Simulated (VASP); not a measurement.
# Adsorption of SO2 on the (1 1 1) face of CuI, part 5 of 10

Wanted: the adsorption energy and geometry of SO2 on the (1 1 1) face of CuI. The molecule starts over a top site, tilted. The start is a cell from a database of measured crystal structures.

VASP 6.6.1, plane waves and PAW; the level of theory is named at each step.

So far. Step 4 (The free molecule): The run ended after 14 ionic steps, 0.777 eV below its first step, once the forces on the free atoms met EDIFFG = -0.03. Step 4 (The free molecule): Energy at zero smearing: -16.49901 eV.

The database entry behind the starting cell differs from later determinations by our own check (about 0.15 % long (mineral sample)), so it need not match the best structure at ambient conditions.

## Step 7: Potential and states with the molecule

Level of this step: RPBE, no spin polarisation; plane waves and PAW (Cu, I, O, S) (VASP).

A static run like the clean slab's shows how the vacuum level shifts, by charge transfer, by any dipole of the adsorbate and by the slab's own rearrangement.

INCAR reads:

```
SYSTEM = Cu8SI8O2
PREC = Normal
ENCUT = 400
EDIFF = 1E-06
NELM = 120
ISMEAR = 0
SIGMA = 0.05
LREAL = Auto
ALGO = Fast
GGA = RP
NBANDS = 123
LORBIT = 11
LWAVE = .FALSE.
LCHARG = .TRUE.
NCORE = 4
IDIPOL = 3
LDIPOL = .TRUE.
DIPOL = 0.5 0.5 0.468
LVHAR = .TRUE.
LVACPOTAV = .TRUE.
NEDOS = 1500
```

POSCAR reads:

```
Cu8SI8O2
1.0
    8.5743768287      0.0000000000      0.0000000000
   -4.2871884143      7.4256281552      0.0000000000
    0.0000000000      0.0000000000     23.8015933526
Cu I O S
8 8 2 1
Direct
    0.5000000000      0.0000000000      0.3243480300
    0.5000000000      0.5000000000      0.3243480300
    0.0000000000      0.0000000000      0.3243480300
    0.0000000000      0.5000000000      0.3243480300
    0.6729550595      0.8371485875      0.4976121939
    0.6678516129      0.3301229354      0.5033248734
    0.1641844089      0.8340303027      0.5026056613
    0.1637380625      0.3271163174      0.4920612891
    0.1666666700      0.8333333300      0.3611152600
    0.1666666700      0.3333333300      0.3611152600
    0.6666666700      0.8333333300      0.3611152600
    0.6666666700      0.3333333300      0.3611152600
    0.3340998813      0.6645656214      0.5124345217
    0.3322338505      0.1681054080      0.5244308876
    0.8318295763      0.6661468255      0.5266808434
    0.8377058309      0.1665782006      0.5263764474
    0.2408258391      0.3706642426      0.6853478715
    0.3353762047      0.6984388657      0.6912595423
    0.3827581369      0.5582970532      0.6863177316
```

KPOINTS reads:

```
Automatic mesh
0
Gamma
2 2 1
0 0 0
```

PAW data sets: Cu, I, O and S (PBE family, release 64).

On the command line:

```console
$ mpirun -np 4 vasp_std
```

Log:

```text
[... set-up lines as in an earlier step ...]
 entering main loop
       N       E                     dE             d eps       ncg     rms          rms(c)
DAV:   1     0.126530571929E+04    0.12653E+04   -0.46478E+04   984   0.856E+02
DAV:   2     0.145731893633E+03   -0.11196E+04   -0.10225E+04  1063   0.234E+02
DAV:   3    -0.445714449802E+02   -0.19030E+03   -0.18671E+03  1504   0.115E+02
DAV:   4    -0.589126455335E+02   -0.14341E+02   -0.13740E+02  1536   0.351E+01
DAV:   5    -0.592227612627E+02   -0.31012E+00   -0.30961E+00  1536   0.540E+00    0.400E+01
RMM:   6    -0.593432958038E+02   -0.12053E+00   -0.52026E+01  1232   0.372E+01    0.245E+01
RMM:   7    -0.545073152769E+02    0.48360E+01   -0.24065E+01  1107   0.280E+01    0.151E+01
RMM:   8    -0.564342686334E+02   -0.19270E+01   -0.32473E+00  1329   0.601E+00    0.114E+01
RMM:   9    -0.539896612546E+02    0.24446E+01   -0.27281E+00  1207   0.824E+00    0.363E+00
RMM:  10    -0.540946743438E+02   -0.10501E+00   -0.10113E+00  1363   0.221E+00    0.240E+00
RMM:  11    -0.540751717418E+02    0.19503E-01   -0.19821E-01  1345   0.211E+00    0.192E+00
RMM:  12    -0.540469250885E+02    0.28247E-01   -0.59342E-02  1474   0.719E-01    0.171E+00
RMM:  13    -0.539643958246E+02    0.82529E-01   -0.61962E-02  1287   0.630E-01    0.108E+00
RMM:  14    -0.539270121913E+02    0.37384E-01   -0.43541E-02  1349   0.457E-01    0.734E-01
RMM:  15    -0.539267090426E+02    0.30315E-03   -0.59283E-03  1485   0.195E-01    0.727E-01
RMM:  16    -0.539275299383E+02   -0.82090E-03   -0.45412E-04  1545   0.520E-02    0.723E-01
RMM:  17    -0.539190480308E+02    0.84819E-02   -0.53157E-04  1273   0.674E-02    0.677E-01
RMM:  18    -0.538803078711E+02    0.38740E-01   -0.16261E-02  1702   0.348E-01    0.669E-01
RMM:  19    -0.538679020060E+02    0.12406E-01   -0.20824E-03  1525   0.997E-02    0.747E-01
RMM:  20    -0.538549220642E+02    0.12980E-01   -0.22233E-03  1438   0.100E-01    0.674E-01
RMM:  21    -0.538442705430E+02    0.10652E-01   -0.33726E-03  1558   0.133E-01    0.528E-01
RMM:  22    -0.538341871755E+02    0.10083E-01   -0.37124E-03  1591   0.141E-01    0.486E-01
RMM:  23    -0.538312831959E+02    0.29040E-02   -0.30055E-03  1589   0.168E-01    0.267E-01
RMM:  24    -0.538273230780E+02    0.39601E-02   -0.19650E-03  1515   0.784E-02    0.228E-01
RMM:  25    -0.538251048284E+02    0.22182E-02   -0.12418E-03  1450   0.652E-02    0.160E-01
RMM:  26    -0.538245049173E+02    0.59991E-03   -0.67124E-04  1436   0.726E-02    0.796E-02
RMM:  27    -0.538244001095E+02    0.10481E-03   -0.20905E-04  1427   0.298E-02    0.555E-02
RMM:  28    -0.538243474343E+02    0.52675E-04   -0.18603E-04  1483   0.281E-02    0.294E-02
RMM:  29    -0.538243789193E+02   -0.31485E-04   -0.53633E-05  1433   0.170E-02    0.121E-02
RMM:  30    -0.538243768308E+02    0.20885E-05   -0.28862E-05  1319   0.110E-02    0.984E-03
RMM:  31    -0.538244087162E+02   -0.31885E-04   -0.19405E-05  1269   0.935E-03    0.706E-03
RMM:  32    -0.538244364442E+02   -0.27728E-04   -0.62074E-06  1187   0.793E-03    0.666E-03
RMM:  33    -0.538244513084E+02   -0.14864E-04   -0.18132E-06  1022   0.485E-03    0.530E-03
RMM:  34    -0.538244633101E+02   -0.12002E-04   -0.17424E-06  1028   0.408E-03    0.644E-03
RMM:  35    -0.538244691840E+02   -0.58739E-05   -0.85516E-07   997   0.388E-03    0.305E-03
RMM:  36    -0.538244736785E+02   -0.44946E-05   -0.88837E-07  1002   0.297E-03    0.282E-03
RMM:  37    -0.538244750946E+02   -0.14161E-05   -0.32573E-07   961   0.237E-03    0.258E-03
RMM:  38    -0.538244762934E+02   -0.11987E-05   -0.21881E-07   945   0.167E-03    0.154E-03
RMM:  39    -0.538244767727E+02   -0.47931E-06   -0.14299E-07   912   0.180E-03
 [... a notice as in an earlier step ...]

   1 F= -.53824477E+02 E0= -.53824477E+02  d E =-.505586E-07
```

The job ended after 3.5 min (4 MPI ranks of Intel Xeon Platinum 8259CL at 2.50GHz (Skylake/Cascade Lake), shared host; peak memory 1.1 GiB; 14 min of CPU time).

From OUTCAR (step 7):

```text
   k-points           NKPTS =      4   k-points in BZ     NKDIM =      4   number of bands    NBANDS=    123

   NELECT =     162.0000    total number of electrons

 dipolmoment           0.000000      0.000000      0.579873 electrons x Angstroem

 E-fermi :  -1.0789

 k-point     1 :       0.0000    0.0000    0.0000
  band No.  band energies     occupation
    ...
     77      -2.3276      2.00000
     78      -2.1032      2.00000
     79      -2.1022      2.00000
     80      -1.2660      2.00000
     81      -1.2580      2.00000
     82      -0.8944      0.00000
     83      -0.4611      0.00000
     84       0.1896      0.00000
     85       0.1944      0.00000
     86       0.2228      0.00000
    ...

  Total        4.0533426      4.0320506     -2.9186906     -0.0732557      0.0345432     -0.0316267
  in kB        4.2853086      4.2627981     -3.0857224     -0.0774480      0.0365200     -0.0334367
  external PRESSURE =       1.8207948 kB  Pullay stress =       0.0000000 kB

 POSITION                                       TOTAL-FORCE (eV/Angst)
 -----------------------------------------------------------------------------------
      4.28719      0.00000      7.72000        -0.011222      0.003275      0.637888
      2.14359      3.71281      7.72000         0.022269      0.003028      0.636602
      0.00000      0.00000      7.72000         0.010818     -0.021073      0.624409
     -2.14359      3.71281      7.72000        -0.021912      0.016429      0.635186
      2.18116      6.21635     11.84396         0.004188      0.011768      0.012482
      4.31111      2.45137     11.97993        -0.007089      0.021896      0.029634
     -2.16787      6.19320     11.96282        -0.011151      0.020122      0.012887
      0.00154      2.42904     11.71184        -0.015073     -0.003521     -0.005925
     -2.14359      6.18802      8.59512        -0.020870      0.009811     -0.733329
      0.00000      2.47521      8.59512        -0.003042     -0.036426     -0.652587
      2.14359      6.18802      8.59512         0.028132      0.017816     -0.693466
      4.28719      2.47521      8.59512         0.006124     -0.002067     -0.688152
      0.01558      4.93482     12.19676        -0.006517     -0.002169      0.031027
      2.12800      1.24829     12.48229         0.035638     -0.012640      0.027341
      4.27652      4.94656     12.53584         0.013389     -0.044186      0.043551
      6.46865      1.23695     12.52860        -0.007289      0.013963      0.022723
      0.47582      2.75241     16.31237        -0.022639      0.036587      0.012189
     -0.11870      5.18635     16.45308        -0.005796     -0.033515      0.033050
      0.88839      4.14571     16.33546         0.012040      0.000904      0.014490
 -----------------------------------------------------------------------------------
    total drift:                               -0.010494      0.002769     -0.033899

  FREE ENERGIE OF THE ION-ELECTRON SYSTEM (eV)
  ---------------------------------------------------
  free  energy   TOTEN  =       -53.8244767727 eV

  energy  without entropy=      -53.8244767221  energy(sigma->0) =      -53.82447675

 vacuum level on the upper side and lower side of the slab         3.563         1.914

[... 5 parts as in an earlier step ...]

[... 9 further parts left out ...]
```

This run has no spin polarisation, although Cu can carry a moment. LASPH is off, so gradient terms of the non-spherical density inside the spheres are left out; for open d or f shells this can shift gaps and moments.

This step gave:

| Quantity | Value |
| --- | --- |
| electronic cycles | 39 |
| electrons | 162 |
| free energy (TOTEN) | -53.8245 eV |
| Fermi energy | -1.079 eV |
| dipole moment | 0, 0, 0.5799 e·Å |
| vacuum levels | 3.563, 1.914 eV |
| ionisation potentials of the upper and lower face | 4.821, 3.172 eV |
| electron affinities of the upper and lower face | 4.457, 2.808 eV |
| gap on the k-mesh | 0.3636 eV |
| least direct gap on the k-mesh | 0.3636 eV |

The density of states has structure finer than the step of the table below, so its rows give means over 1 eV, whole bins alone (the curve runs from -12.0 to 8.26 eV). Peaks (eV: height): total -4.1: 59.8, -2.3: 117, -2.1: 75.0, -1.8: 112; Cu s -5.0: 5.58, 1.4: 4.79, 1.7: 5.02, 3.1: 6.16; Cu p 4.9: 3.63, 5.5: 3.34, 5.9: 3.89, 6.3: 2.42; Cu d -2.3: 108, -2.1: 64.7, -1.8: 98.7, -1.1: 36.7; I s 1.4: 0.714, 2.0: 0.604, 3.1: 1.52, 5.5: 0.497.

Means over bins of 0.068 eV. Table of density of states by energy, zero at the valence-band top; means over each step; 7 of 10 lines; values in states/eV/cell:

```tsv
energy (eV)	total	Cu s	Cu p	Cu d	I s	I p	O s
-11	2.00	0	0	0	4.8e-5	0	0.544
-10	0	0	0	0	0	0	0
-9	0	0	0	0	0	0	0
-8	0.00101	0	0	0	0	0	0
-7	5.99	2.0e-5	1.4e-5	0	2.3e-4	7.5e-4	0.267
-6	1.71	0.210	0.0261	0.0403	0.00198	0.612	0
-5	15.8	1.56	0.250	1.24	0.0943	5.71	6.9e-6
-4	26.2	0.123	0.700	4.99	0.0206	8.78	1.1e-4
-3	10.2	0.0306	0.0821	1.87	0.0248	3.08	5.0e-4
-2	55.4	0.243	0.175	49.1	0.0737	0.978	1.8e-5
-1	23.4	0.234	0.344	16.7	0.0640	2.79	6.4e-5
0	3.11	7.7e-4	0.0363	0.658	5.6e-4	0.271	0
1	4.58	0.713	0.154	0.182	0.145	0.559	1.4e-5
2	4.36	0.783	0.235	0.0552	0.102	0.367	7.4e-5
3	11.7	1.63	0.694	0.391	0.414	0.793	0.00140
4	13.2	0.397	0.683	0.242	0.103	0.610	0.0655
5	22.5	0.620	1.31	0.411	0.176	1.14	0.0466
6	23.6	0.203	1.70	0.477	0.201	0.904	0.0204
7	2.05	0.00912	0.0498	0.0202	0.00855	0.0532	0.00174
```

Zero at the Fermi level. Table of planar average of the electrostatic potential by height:

```tsv
height (Å)	planar average of the electrostatic potential (eV)
0	3.00
1	3.00
2	3.00
3	3.00
4	2.99
5	2.98
6	2.82
7	0.140
8	-11.4
9	-9.23
10	2.94
11	1.71
12	-13.8
13	-5.88
14	3.96
15	4.43
16	1.41
17	3.35
18	4.61
19	4.64
20	4.64
21	4.64
22	4.64
23	3.85
```

Density of states in the PAW spheres, an atom over height of the layer and energy from the Fermi level.

Values in states/eV, 22 rows by 9 columns, each cell a mean:
```
 0.0  0.0  0.0  0.0  0.0  0.0  0.0  0.5  0.4
 0.0  0.0  0.3  0.3  0.3  0.1  0.1  0.6  0.5
 0.0  0.0  0.1  0.1  0.1  0.1  0.1  0.0  0.0
 0.2  0.1  1.2  1.2  1.2  0.3  0.3  0.0  0.0
 0.5  0.2  3.6  3.5  3.6  0.6  0.5  0.0  0.0
 1.8  0.5  5.6  6.0  6.7  0.4  0.4  0.0  0.0
 3.4  0.3 10.1 10.0  9.3  0.1  0.1  0.0  0.0
12.4  0.2  0.7  0.7  0.5  0.0  0.0  0.0  0.0
 3.5  0.0  0.0  0.0  0.0  0.0  0.0  0.0  0.0
 0.1  0.0  0.8  0.8  0.8  1.5  1.2  0.5  0.8
 0.0  0.0  0.6  0.5  0.5  0.5  0.9  0.4  0.6
 0.3  0.7  1.3  1.3  1.2  1.5  1.5  0.9  1.7
 1.3  2.1  0.5  0.5  0.4  0.7  0.7  0.3  0.5
 0.4  1.0  0.2  0.2  0.2  0.3  0.4  0.7  1.3
 0.4  0.9  0.4  0.5  0.5  0.9  0.7  0.0  0.0
 0.3  0.6  0.2  0.2  0.2  0.5  0.4  0.0  0.0
 0.2  0.5  0.0  0.0  0.0  0.0  0.0  0.0  0.0
 0.0  0.0  0.0  0.0  0.0  0.0  0.0  0.0  0.0
 0.0  0.0  0.0  0.0  0.0  0.0  0.0  0.0  0.0
 0.0  0.0  0.0  0.0  0.0  0.0  0.0  0.6  0.5
 0.0  0.0  0.0  0.0  0.0  0.0  0.0  3.4  3.3
 0.0  0.0  0.0  0.0  0.0  0.0  0.0  0.0  0.0
```
Columns: height of the layer (Å) from 7.7 to 16.5 (not evenly spaced); rows upwards: energy from the Fermi level (eV) from -7.9 to 0.5.

Force by atom:

```tsv
atom	x (eV/Å)	y (eV/Å)	z (eV/Å)	size
Cu1	-0.011	0.003	0.638	0.638
Cu2	0.022	0.003	0.637	0.637
Cu3	0.011	-0.021	0.624	0.625
Cu4	-0.022	0.016	0.635	0.636
Cu5	0.004	0.012	0.012	0.018
Cu6	-0.007	0.022	0.030	0.038
Cu7	-0.011	0.020	0.013	0.026
Cu8	-0.015	-0.004	-0.006	0.017
I9	-0.021	0.010	-0.733	0.734
I10	-0.003	-0.036	-0.653	0.654
I11	0.028	0.018	-0.693	0.694
I12	0.006	-0.002	-0.688	0.688
I13	-0.007	-0.002	0.031	0.032
I14	0.036	-0.013	0.027	0.047
I15	0.013	-0.044	0.044	0.063
I16	-0.007	0.014	0.023	0.028
O17	-0.023	0.037	0.012	0.045
O18	-0.006	-0.034	0.033	0.047
S19	0.012	0.001	0.014	0.019
```

Electrostatic potential energy in the ca plane at fractional y = 0.327, with atoms of Cu and I within 0.2 Å of it. With pseudopotentials it is smooth inside the atoms' cores, unlike the true potential.

Ten even steps from '0' (-52 eV) to '9' (4 eV), each cell a mean:
```
99999999999999999999999999998889999999999999
99999999999999999999999999988889999999999999
99999999999999999999999999998889999999999999
99999999999999999999999999998899999999999999
99999999999999998777899999888999999999999999
99999999999999985112689998645799999999999999
99999999999999971000289996212589999999999999
99999999999999860000179995101489999999999999
99999999999999971000289996312589999999999999
99999999999999985212689998656899999999999999
99999999999999998778899999988999999999999999
99999999999999999999999999998899999999999999
99999999999999999999999999988889999999999999
99999999999999999999999999988889999999999999
99999999999999999999999999988899999999999999
99999999999999998888999999999999999999999999
99999999999999987435899998778999999999747999
99999999999999973000489985335899999999303899
99999999999999960000179972013799999999525999
99999999999999960000179973013799999999989999
99999999999999973000489985336899999999999999
99999999999999987535899998778999999999999999
99999999999999999888999999999999999999999999
```
Columns run along c (16.0 Å, from fractional 0.09 to 0.76 of the cell; values clipped at the 3rd and 97th percentile), rows up along a (8.6 Å). Atoms in or near the plane, at fractional coordinates: Cu at (0.50, 0.67), Cu at (0.49, 0.16), I at (0.36, 0.17), I at (0.36, 0.67).

Valence density in the ca plane at fractional y = 0.327, with atoms of Cu and I within 0.2 Å of it. It is the smooth field of the valence electrons, not physical close to the nuclei.

Ten steps, logarithmic in the rise over the least value, from '0' (0 e/Å³) to '9' (15 e/Å³), each cell a mean:
```
22222222233333222222333333322222222222222222
22222222233332222222333333322222222222222222
22222222233333222222333333322222222222222222
22222222233333322222333333322222222222222222
22222222233344333223333333222222222222222222
22222222333444433223355433222222222222222222
22222222334433443333588743222222222222222222
22222222334301443333699843222222222222222222
22222222334433443333588643222222222222222222
22222222333444433223345433222222222222222222
22222222233343333222333333222222222222222222
22222222233333322222333333322222222222222222
22222222233333222222333333322222222222222222
22222222233332222222333333322222222222222222
22222222233333322222333333322222233222222222
22222222233333332223333333222223344332222222
22222222233444433233343333222223466432222222
22222222334444443334676432222223577532222222
22222222334412443335898532222223466532222222
22222222334412443335898532222223344332222222
22222222334444443334676432222222333322222222
22222222233444433233343333222222222222222222
22222222233333332223333333222222222222222222
```
Columns run along c (16.0 Å, from fractional 0.17 to 0.84 of the cell), rows up along a (8.6 Å). Atoms in or near the plane, at fractional coordinates: Cu at (0.50, 0.67), Cu at (0.49, 0.16), I at (0.36, 0.17), I at (0.36, 0.67).

The gap is much smaller than the clean slab's, so one or both edges are likely levels of the molecule, not of the slab.

The map of layer states is cut here 0.5 eV above the Fermi level, so it leaves out the states above that.

At the end the adsorbate's closest contact with the slab is O-I at 4.27 Å, nearly straight above the slab's atom, and its lowest atom lies 3.78 Å above the highest atom of the slab.

The vacuum level lies 4.82 eV above the highest filled level at the upper face; the two faces differ by 1.65 eV, the step that the slab's dipole of 0.580 e·Å makes.

VASP counts the dipole in electrons times Å, so a positive number points the physical dipole along −c.

The program found no field-free point at its default tolerance, but its printed level agrees with the flat part of the planar average.

## Step 8: Derived quantities

This step: slab, RPBE; plane waves and PAW (VASP 6.6.1).

This step runs nothing: it gathers the runs above.

This step gave:

| Property | Result |
| --- | --- |
| adsorption energy | -0.02700 eV |
| highest filled level below the vacuum, with the molecule | 4.821 eV |
| shortest molecule-surface distance | 4.266 Å |
| nearest pair | O-I |
| change of that level's depth | 0.03660 eV |
| ionisation potential at the upper face | 4.784 eV |

Adsorption energy = -53.824 eV (slab with the molecule) less -37.298 eV (clean slab) less -16.499 eV (free molecule), all at zero smearing; the cell's area is 63.7 Å².

(Continued in part 6 of 10.)

[Lines on the potential files, build, host, timing and source positions are cut from VASP's logs without a mark.]

[Logs are printed without paths, hosts, clocks, repeated set-up lines and the standing remarks that a program may print on its own settings, such as how far it seeks lower states.]

[Hosts, paths, dates, database ids (printed as entryN), source tags and the programs' standing remarks are cut or masked in the printed files.]

[Runs that stopped without an error message from VASP are left out.]

[In band tables of VASP the shares of atoms and orbitals are scaled to a sum of 1 inside the atoms' spheres.]
